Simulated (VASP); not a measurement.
# Band gap of BaF2 (Frankdicksonite): mesh and cell

How far does the LDA gap of BaF2 (Frankdicksonite) depend on mesh and cell? The starting structure is a measured crystal structure from the Crystallography Open Database. Cell and atoms stay as given unless a step says otherwise.

Main program and level: VASP 6.6.1; Kohn-Sham DFT with plane waves and PAW; LDA.

## Step 1: Starting point

Symmetry: Fm-3m, No. 225, cubic system. The conventional cell has a = 6.200 Å, b = 6.200 Å, c = 6.200 Å, α = 90.00°, β = 90.00°, γ = 90.00°. Ba has 8 F at 2.68 Å nearest. Nearest to F lie 4 Ba at 2.68 Å. Farther neighbours and most contacts between anions are not listed.

## Step 2: Reference bands

Input file INCAR:

```
SYSTEM = BaF2
PREC = Accurate
ENCUT = 460
EDIFF = 1E-06
NELM = 100
ISMEAR = 0
SIGMA = 0.03
LREAL = .FALSE.
ALGO = Normal
GGA = CA
NBANDS = 25
LORBIT = 11
LWAVE = .FALSE.
LCHARG = .FALSE.
KPAR = 4
LASPH = .TRUE.
```

Input file POSCAR:

```
BaF2
1.0
    0.0000000000      3.1000500000      3.1000500000
    3.1000500000      0.0000000000      3.1000500000
    3.1000500000      3.1000500000      0.0000000000
Ba F
1 2
Direct
    0.0000000000      0.0000000000      0.0000000000
    0.7500000000      0.7500000000      0.7500000000
    0.2500000000      0.2500000000      0.2500000000
```

Input file KPOINTS:

```
Automatic mesh
0
Gamma
6 6 6
0 0 0
```

Input file KPOINTS_OPT:

```
Line mode
10
Line-mode
Reciprocal
  0.00000000   0.00000000   0.00000000 GAMMA
  0.50000000   0.00000000   0.50000000 X

  0.50000000   0.00000000   0.50000000 X
  0.50000000   0.25000000   0.75000000 W

  0.50000000   0.25000000   0.75000000 W
  0.37500000   0.37500000   0.75000000 K

  0.37500000   0.37500000   0.75000000 K
  0.00000000   0.00000000   0.00000000 GAMMA

  0.00000000   0.00000000   0.00000000 GAMMA
  0.50000000   0.50000000   0.50000000 L

  0.50000000   0.50000000   0.50000000 L
  0.62500000   0.25000000   0.62500000 U

  0.62500000   0.25000000   0.62500000 U
  0.50000000   0.25000000   0.75000000 W

  0.50000000   0.25000000   0.75000000 W
  0.50000000   0.50000000   0.50000000 L

  0.50000000   0.50000000   0.50000000 L
  0.37500000   0.37500000   0.75000000 K

  0.62500000   0.25000000   0.62500000 U
  0.50000000   0.00000000   0.50000000 X
```

PAW data sets: Ba_sv and F (LDA family, release 64).

The run is started by

```sh
> mpirun -np 4 vasp_std
```

The program printed:

```text
[banner, memory and clock lines left out]
running    4 mpi-ranks, on    1 nodes
 distrk:  each k-point on    1 cores,    4 groups
 distr:  one band on    1 cores,    1 groups

 POSCAR found type information on POSCAR BaF
 POSCAR found :  2 types and       3 ions
 LDA part: xc-table for (Slater(with rela. corr.)+CA(PZ))
 , standard interpolation
 POSCAR, INCAR and KPOINTS ok, starting setup
 FFT: planning ... GRIDC
 FFT: planning ... GRID_SOFT
 FFT: planning ... GRID
 WAVECAR not read
 entering main loop
       N       E                     dE             d eps       ncg     rms          rms(c)
DAV:   1     0.121230632051E+03    0.12123E+03   -0.11921E+04   800   0.822E+02
DAV:   2    -0.143884263956E+02   -0.13562E+03   -0.12862E+03  1000   0.208E+02
DAV:   3    -0.202484132004E+02   -0.58600E+01   -0.58292E+01  1012   0.397E+01
DAV:   4    -0.203259160082E+02   -0.77503E-01   -0.77480E-01   934   0.433E+00
DAV:   5    -0.203273747339E+02   -0.14587E-02   -0.14586E-02  1010   0.497E-01    0.821E+00
DAV:   6    -0.187015614992E+02    0.16258E+01   -0.53293E+00   856   0.149E+01    0.428E+00
DAV:   7    -0.186358053074E+02    0.65756E-01   -0.17230E-01   899   0.248E+00    0.220E+00
DAV:   8    -0.186006232687E+02    0.35182E-01   -0.50558E-02   973   0.166E+00    0.230E-01
DAV:   9    -0.186019230759E+02   -0.12998E-02   -0.31342E-03   944   0.297E-01    0.122E-01
DAV:  10    -0.186028984950E+02   -0.97542E-03   -0.64179E-04   870   0.153E-01    0.305E-02
DAV:  11    -0.186028856671E+02    0.12828E-04   -0.27865E-05   969   0.371E-02    0.143E-02
DAV:  12    -0.186028902344E+02   -0.45672E-05   -0.58637E-06   901   0.151E-02    0.202E-03
DAV:  13    -0.186028902197E+02    0.14671E-07   -0.58997E-07   908   0.404E-03
   1 F= -.18602890E+02 E0= -.18602890E+02  d E =-.104589E-26
 Start KPOINTS_OPT (optional k-point list driver)
k-point batch [1-16\100]
       N       E                     dE             ncg
DAV:   1    -0.165563103575E+04   -0.10371E+05      800
DAV:   2    -0.366391514757E+04   -0.20083E+04     1012
DAV:   3    -0.374866960453E+04   -0.84754E+02     1012
DAV:   4    -0.374971461789E+04   -0.10450E+01     1020
DAV:   5    -0.374973185596E+04   -0.17238E-01      972
DAV:   6    -0.374973216128E+04   -0.30533E-03     1039
DAV:   7    -0.374973216738E+04   -0.60957E-05      945
DAV:   8    -0.374973216750E+04   -0.12460E-06      807
[...]
k-point batch [97-100\100]
       N       E                     dE             ncg
DAV:   1     0.835420848258E+04   -0.33947E+04      200
DAV:   2     0.785156643945E+04   -0.50264E+03      244
DAV:   3     0.782940937768E+04   -0.22157E+02      256
DAV:   4     0.782914996191E+04   -0.25942E+00      232
DAV:   5     0.782914636664E+04   -0.35953E-02      272
DAV:   6     0.782914630865E+04   -0.57992E-04      224
DAV:   7     0.782914630760E+04   -0.10491E-05      256
DAV:   8     0.782914630758E+04   -0.17234E-07      152
```

Run time: 21 s. Hardware: 4 MPI ranks of Intel Xeon Platinum 8488C (Sapphire Rapids), shared host; peak memory 0.69 GiB.

The logs omit lines about the potential files and the build; timing stands in the text.

OUTCAR, selected parts (step 2):

```text
ion  position               nearest neighbor table
   1  0.000  0.000  0.000-   2 2.68   2 2.68   2 2.68   3 2.68   3 2.68   3 2.68   2 2.68   3 2.68

  LATTYP: Found a face centered cubic cell.
 ALAT       =     6.2001000000

 Subroutine GETGRP returns: Found 48 space group operations
 (whereof 48 operations were pure point group operations)

The static configuration has the point symmetry O_h .

 Found     16 irreducible k-points:

   k-points           NKPTS =     16   k-points in BZ     NKDIM =     16   number of bands    NBANDS=     25

   dimension x,y,z NGX =    32 NGY =   32 NGZ =   32
   dimension x,y,z NGXF=    64 NGYF=   64 NGZF=   64

   ENCUT  =  460.0 eV  33.81 Ry    5.81 a.u.   7.67  7.67  7.67*2*pi/ulx,y,z

   NELECT =      24.0000    total number of electrons

 k-points in reciprocal lattice and weights: Automatic mesh
   0.00000000  0.00000000  0.00000000       0.005
   0.16666667  0.00000000  0.00000000       0.037
   0.33333333  0.00000000  0.00000000       0.037
   0.50000000  0.00000000  0.00000000       0.019
   0.16666667  0.16666667  0.00000000       0.028
   0.33333333  0.16666667  0.00000000       0.111
   0.50000000  0.16666667  0.00000000       0.111
  -0.33333333  0.16666667  0.00000000       0.111
  -0.16666667  0.16666667  0.00000000       0.056
[...]
-0.33333333  0.33333333  0.16666667       0.111
  -0.33333333  0.50000000  0.16666667       0.056

 average (electrostatic) potential at core
       1 -36.4616       2 -77.5470       3 -77.5470

 E-fermi :  -2.2600

 k-point     1 :       0.0000    0.0000    0.0000
  band No.  band energies     occupation
    ...
      8      -4.0196      2.00000
      9      -4.0196      2.00000
     10      -2.5540      2.00000
     11      -2.5540      2.00000
     12      -2.5540      2.00000
     13       3.9238      0.00000
     14       6.6070      0.00000
     15       6.6070      0.00000
     16       8.8548      0.00000
     17       8.8548      0.00000
    ...

 k-point     2 :       0.1667    0.0000    0.0000
  band No.  band energies     occupation
    ...
      8      -3.9027      2.00000
      9      -3.7265      2.00000
     10      -2.7471      2.00000
     11      -2.5907      2.00000
     12      -2.5907      2.00000
     13       4.5308      0.00000
     14       6.5876      0.00000
     15       6.5876      0.00000
     16       8.5360      0.00000
     17       8.8844      0.00000
    ...

 k-point     3 :       0.3333    0.0000    0.0000
  band No.  band energies     occupation
    ...
      8      -3.6914      2.00000
      9      -3.1468      2.00000
     10      -3.0344      2.00000
     11      -2.6367      2.00000
     12      -2.6367      2.00000
     13       5.6689      0.00000
     14       6.5796      0.00000
     15       6.5796      0.00000
     16       7.7970      0.00000
     17       8.9885      0.00000
    ...

  Total       -1.6410819     -1.6410819     -1.6410819      0.0000000      0.0000000     -0.0000000
  in kB      -44.1270353    -44.1270353    -44.1270353      0.0000000      0.0000000     -0.0000000
  external PRESSURE =     -44.1270353 kB  Pullay stress =       0.0000000 kB

  energy-cutoff  :      460.00
  volume of cell :       59.58
      direct lattice vectors                 reciprocal lattice vectors
     0.000000000  3.100050000  3.100050000    -0.161287721  0.161287721  0.161287721
     3.100050000  0.000000000  3.100050000     0.161287721 -0.161287721  0.161287721
     3.100050000  3.100050000  0.000000000     0.161287721  0.161287721 -0.161287721

 POSITION                                       TOTAL-FORCE (eV/Angst)
 -----------------------------------------------------------------------------------
      0.00000      0.00000      0.00000         0.000000     -0.000000     -0.000000
      4.65008      4.65008      4.65008        -0.000000     -0.000000     -0.000000
      1.55002      1.55002      1.55002        -0.000000      0.000000      0.000000
 -----------------------------------------------------------------------------------
    total drift:                               -0.000000     -0.000000      0.000000

  FREE ENERGIE OF THE ION-ELECTRON SYSTEM (eV)
  ---------------------------------------------------
  free  energy   TOTEN  =       -18.6028902197 eV

  energy  without entropy=      -18.6028902197  energy(sigma->0) =      -18.60289022

 total charge
# of ion       s       p       d       tot
------------------------------------------
    1        1.996   5.631   0.237   7.864
    2        1.736   4.338   0.000   6.074
    3        1.736   4.338   0.000   6.074
--------------------------------------------------
tot          5.467  14.307   0.237  20.011

[... 3 further parts left out ...]
```

At this level the cell is under a tension of 4.4 GPa, so at these settings it is away from equilibrium.

The reference gap is 6.389 eV.

## Step 3: Bands with cell and atoms relaxed by LDA

Against step 2 the input has another starting structure. The cell comes from a relaxation at this level, not shown (56.48 Å³).

INCAR is that of step 2.

Input file POSCAR:

```
BaF2
1.0
    0.0000000000      3.0452067780      3.0452067780
    3.0452067780      0.0000000000      3.0452067780
    3.0452067780      3.0452067780      0.0000000000
Ba F
1 2
Direct
    0.0000000000      0.0000000000      0.0000000000
    0.7500000000      0.7500000000      0.7500000000
    0.2500000000      0.2500000000      0.2500000000
```

KPOINTS is that of step 2.

KPOINTS_OPT is that of step 2.

The run is started by

```sh
> mpirun -np 4 vasp_std
```

The program printed:

```text
[... set-up lines as in an earlier step ...]
 entering main loop
       N       E                     dE             d eps       ncg     rms          rms(c)
DAV:   1     0.111753772788E+03    0.11175E+03   -0.11760E+04   808   0.819E+02
DAV:   2    -0.151732160372E+02   -0.12693E+03   -0.12251E+03  1017   0.208E+02
DAV:   3    -0.202656086257E+02   -0.50924E+01   -0.50648E+01  1024   0.371E+01
DAV:   4    -0.203363548075E+02   -0.70746E-01   -0.70729E-01   933   0.435E+00
[...]
DAV:  11    -0.186332280088E+02    0.15433E-04   -0.37143E-05   978   0.430E-02    0.144E-02
DAV:  12    -0.186332313096E+02   -0.33008E-05   -0.47169E-06   915   0.138E-02    0.182E-03
DAV:  13    -0.186332312877E+02    0.21860E-07   -0.58583E-07   862   0.409E-03
   1 F= -.18633231E+02 E0= -.18633231E+02  d E =-.289715E-39
 Start KPOINTS_OPT (optional k-point list driver)
k-point batch [1-16\100]
       N       E                     dE             ncg
DAV:   1    -0.149395157005E+04   -0.10607E+05      800
DAV:   2    -0.356812185301E+04   -0.20742E+04     1016
DAV:   3    -0.365659209652E+04   -0.88470E+02     1002
DAV:   4    -0.365774266557E+04   -0.11506E+01      982
DAV:   5    -0.365775873187E+04   -0.16066E-01      995
DAV:   6    -0.365775901924E+04   -0.28736E-03     1008
DAV:   7    -0.365775902504E+04   -0.58072E-05      967
DAV:   8    -0.365775902516E+04   -0.11729E-06      808
[...]
k-point batch [97-100\100]
       N       E                     dE             ncg
DAV:   1     0.831708729162E+04   -0.33359E+04      200
DAV:   2     0.779882708575E+04   -0.51826E+03      254
DAV:   3     0.777940412304E+04   -0.19423E+02      239
DAV:   4     0.777913885874E+04   -0.26526E+00      248
DAV:   5     0.777913569626E+04   -0.31625E-02      264
DAV:   6     0.777913565021E+04   -0.46051E-04      248
DAV:   7     0.777913564943E+04   -0.77928E-06      256
```

The job ended after 25 s (4 MPI ranks; peak memory 0.65 GiB).

OUTCAR, selected parts (step 3):

```text
  Total       -0.3961915     -0.3961915     -0.3961915      0.0000000      0.0000000      0.0000000
  in kB      -11.2392005    -11.2392005    -11.2392005      0.0000000      0.0000000      0.0000000
  external PRESSURE =     -11.2392005 kB  Pullay stress =       0.0000000 kB

 POSITION                                       TOTAL-FORCE (eV/Angst)
 -----------------------------------------------------------------------------------
      0.00000      0.00000      0.00000        -0.000000     -0.000000     -0.000000
      4.56781      4.56781      4.56781        -0.000000     -0.000000     -0.000000
      1.52260      1.52260      1.52260         0.000000      0.000000      0.000000
 -----------------------------------------------------------------------------------
    total drift:                                0.000000     -0.000000      0.000000

  FREE ENERGIE OF THE ION-ELECTRON SYSTEM (eV)
  ---------------------------------------------------
  free  energy   TOTEN  =       -18.6332312877 eV

  energy  without entropy=      -18.6332312877  energy(sigma->0) =      -18.63323129

[... 1 part as in an earlier step ...]

[... 2 further parts left out ...]
[key lines of the parts left out:]
E-fermi :  -1.9803
```

With cell and atoms relaxed by LDA the gap is 6.604 eV, +0.215 eV from the reference.

## Step 4: Bands with an 8×8×8 mesh

Against step 2 the input has an 8×8×8 mesh.

INCAR is that of step 3.

Input file POSCAR:

```
BaF2
1.0
    0.0000000000      3.1000500000      3.1000500000
    3.1000500000      0.0000000000      3.1000500000
    3.1000500000      3.1000500000      0.0000000000
Ba F
1 2
Direct
    0.0000000000      0.0000000000      0.0000000000
    0.7500000000      0.7500000000      0.7500000000
    0.2500000000      0.2500000000      0.2500000000
```

Input file KPOINTS:

```
Automatic mesh
0
Gamma
8 8 8
0 0 0
```

KPOINTS_OPT is that of step 3.

The run is started by

```sh
> mpirun -np 4 vasp_std
```

The program printed:

```text
[... set-up lines as in an earlier step ...]
 entering main loop
       N       E                     dE             d eps       ncg     rms          rms(c)
DAV:   1     0.113295282253E+03    0.11330E+03   -0.11683E+04  1450   0.816E+02
DAV:   2    -0.150013216443E+02   -0.12830E+03   -0.12320E+03  1833   0.207E+02
DAV:   3    -0.202547944163E+02   -0.52535E+01   -0.52276E+01  1779   0.377E+01
DAV:   4    -0.203264658242E+02   -0.71671E-01   -0.71643E-01  1801   0.427E+00
[...]
DAV:  11    -0.186031997685E+02    0.12738E-04   -0.28266E-05  1808   0.372E-02    0.143E-02
DAV:  12    -0.186032043754E+02   -0.46070E-05   -0.58008E-06  1585   0.150E-02    0.194E-03
DAV:  13    -0.186032043609E+02    0.14563E-07   -0.56274E-07  1720   0.394E-03
   1 F= -.18603204E+02 E0= -.18603204E+02  d E =-.953820E-24
 Start KPOINTS_OPT (optional k-point list driver)
k-point batch [1-29\100]
       N       E                     dE             ncg
DAV:   1    -0.292853986171E+04   -0.21305E+05     1450
DAV:   2    -0.662095702112E+04   -0.36924E+04     1815
DAV:   3    -0.678695163322E+04   -0.16599E+03     1913
DAV:   4    -0.678891871406E+04   -0.19671E+01     1691
DAV:   5    -0.678894498880E+04   -0.26275E-01     1815
DAV:   6    -0.678894544669E+04   -0.45789E-03     1731
DAV:   7    -0.678894545565E+04   -0.89516E-05     1781
DAV:   8    -0.678894545582E+04   -0.17356E-06     1266
[...]
k-point batch [88-100\100]
       N       E                     dE             ncg
DAV:   1     0.965842972902E+04   -0.10990E+05      658
DAV:   2     0.797757756211E+04   -0.16809E+04      828
DAV:   3     0.790111381178E+04   -0.76464E+02      823
DAV:   4     0.790036760902E+04   -0.74620E+00      748
DAV:   5     0.790035833353E+04   -0.92755E-02      824
DAV:   6     0.790035817587E+04   -0.15766E-03      772
DAV:   7     0.790035817305E+04   -0.28220E-05      790
DAV:   8     0.790035817299E+04   -0.55906E-07      564
```

Run time: 24 s. Hardware: 4 MPI ranks; peak memory 0.75 GiB; 93 s of CPU time.

From OUTCAR (step 4):

```text
  Total       -1.6377242     -1.6377242     -1.6377242     -0.0000000     -0.0000000      0.0000000
  in kB      -44.0367502    -44.0367502    -44.0367502     -0.0000000     -0.0000000      0.0000000
  external PRESSURE =     -44.0367502 kB  Pullay stress =       0.0000000 kB

 POSITION                                       TOTAL-FORCE (eV/Angst)
 -----------------------------------------------------------------------------------
      0.00000      0.00000      0.00000        -0.000000     -0.000000     -0.000000
      4.65008      4.65008      4.65008        -0.000000      0.000000      0.000000
      1.55002      1.55002      1.55002         0.000000     -0.000000     -0.000000
 -----------------------------------------------------------------------------------
    total drift:                               -0.000000     -0.000000      0.000000

  FREE ENERGIE OF THE ION-ELECTRON SYSTEM (eV)
  ---------------------------------------------------
  free  energy   TOTEN  =       -18.6032043609 eV

  energy  without entropy=      -18.6032043609  energy(sigma->0) =      -18.60320436

[... 1 part as in an earlier step ...]

[... 2 further parts left out ...]
[key lines of the parts left out:]
E-fermi :  -2.2600
```

With an 8×8×8 mesh the gap is 6.389 eV, +0.000 eV from the reference.

## Step 5: The runs compared

| run | gap (eV) | change (eV) | core minutes |
| --- | --- | --- | --- |
| reference | 6.389 | - | 1.4 |
| cell and atoms relaxed by LDA | 6.604 | 0.215 | 1.67 |
| an 8×8×8 mesh | 6.389 | 0.0 | 1.6 |

Core minutes are wall time times ranks of the run shown, on a shared host.

## Step 6: What came out

| Item | Value |
| --- | --- |
| reference gap | 6.389 eV |
| gap with cell and atoms relaxed by LDA | 6.604 eV |
| gap with an 8×8×8 mesh | 6.389 eV |

In words: Among the runs that read a gap along the path, the one with cell and atoms relaxed by LDA moves it most, by +0.215 eV. On finer settings it changes by +0.000 eV with an 8×8×8 mesh. The functional's own error isn't tested here. Further runs on this material are not shown.

[Lines on the potential files, build, host, timing and source positions are cut from VASP's logs without a mark.]

[Logs are printed without paths, hosts, clocks, repeated set-up lines and the standing remarks that a program may print on its own settings, such as how far it seeks lower states.]

[Hosts, paths, dates, database ids (printed as entryN), source tags and the programs' standing remarks are cut or masked in the printed files.]
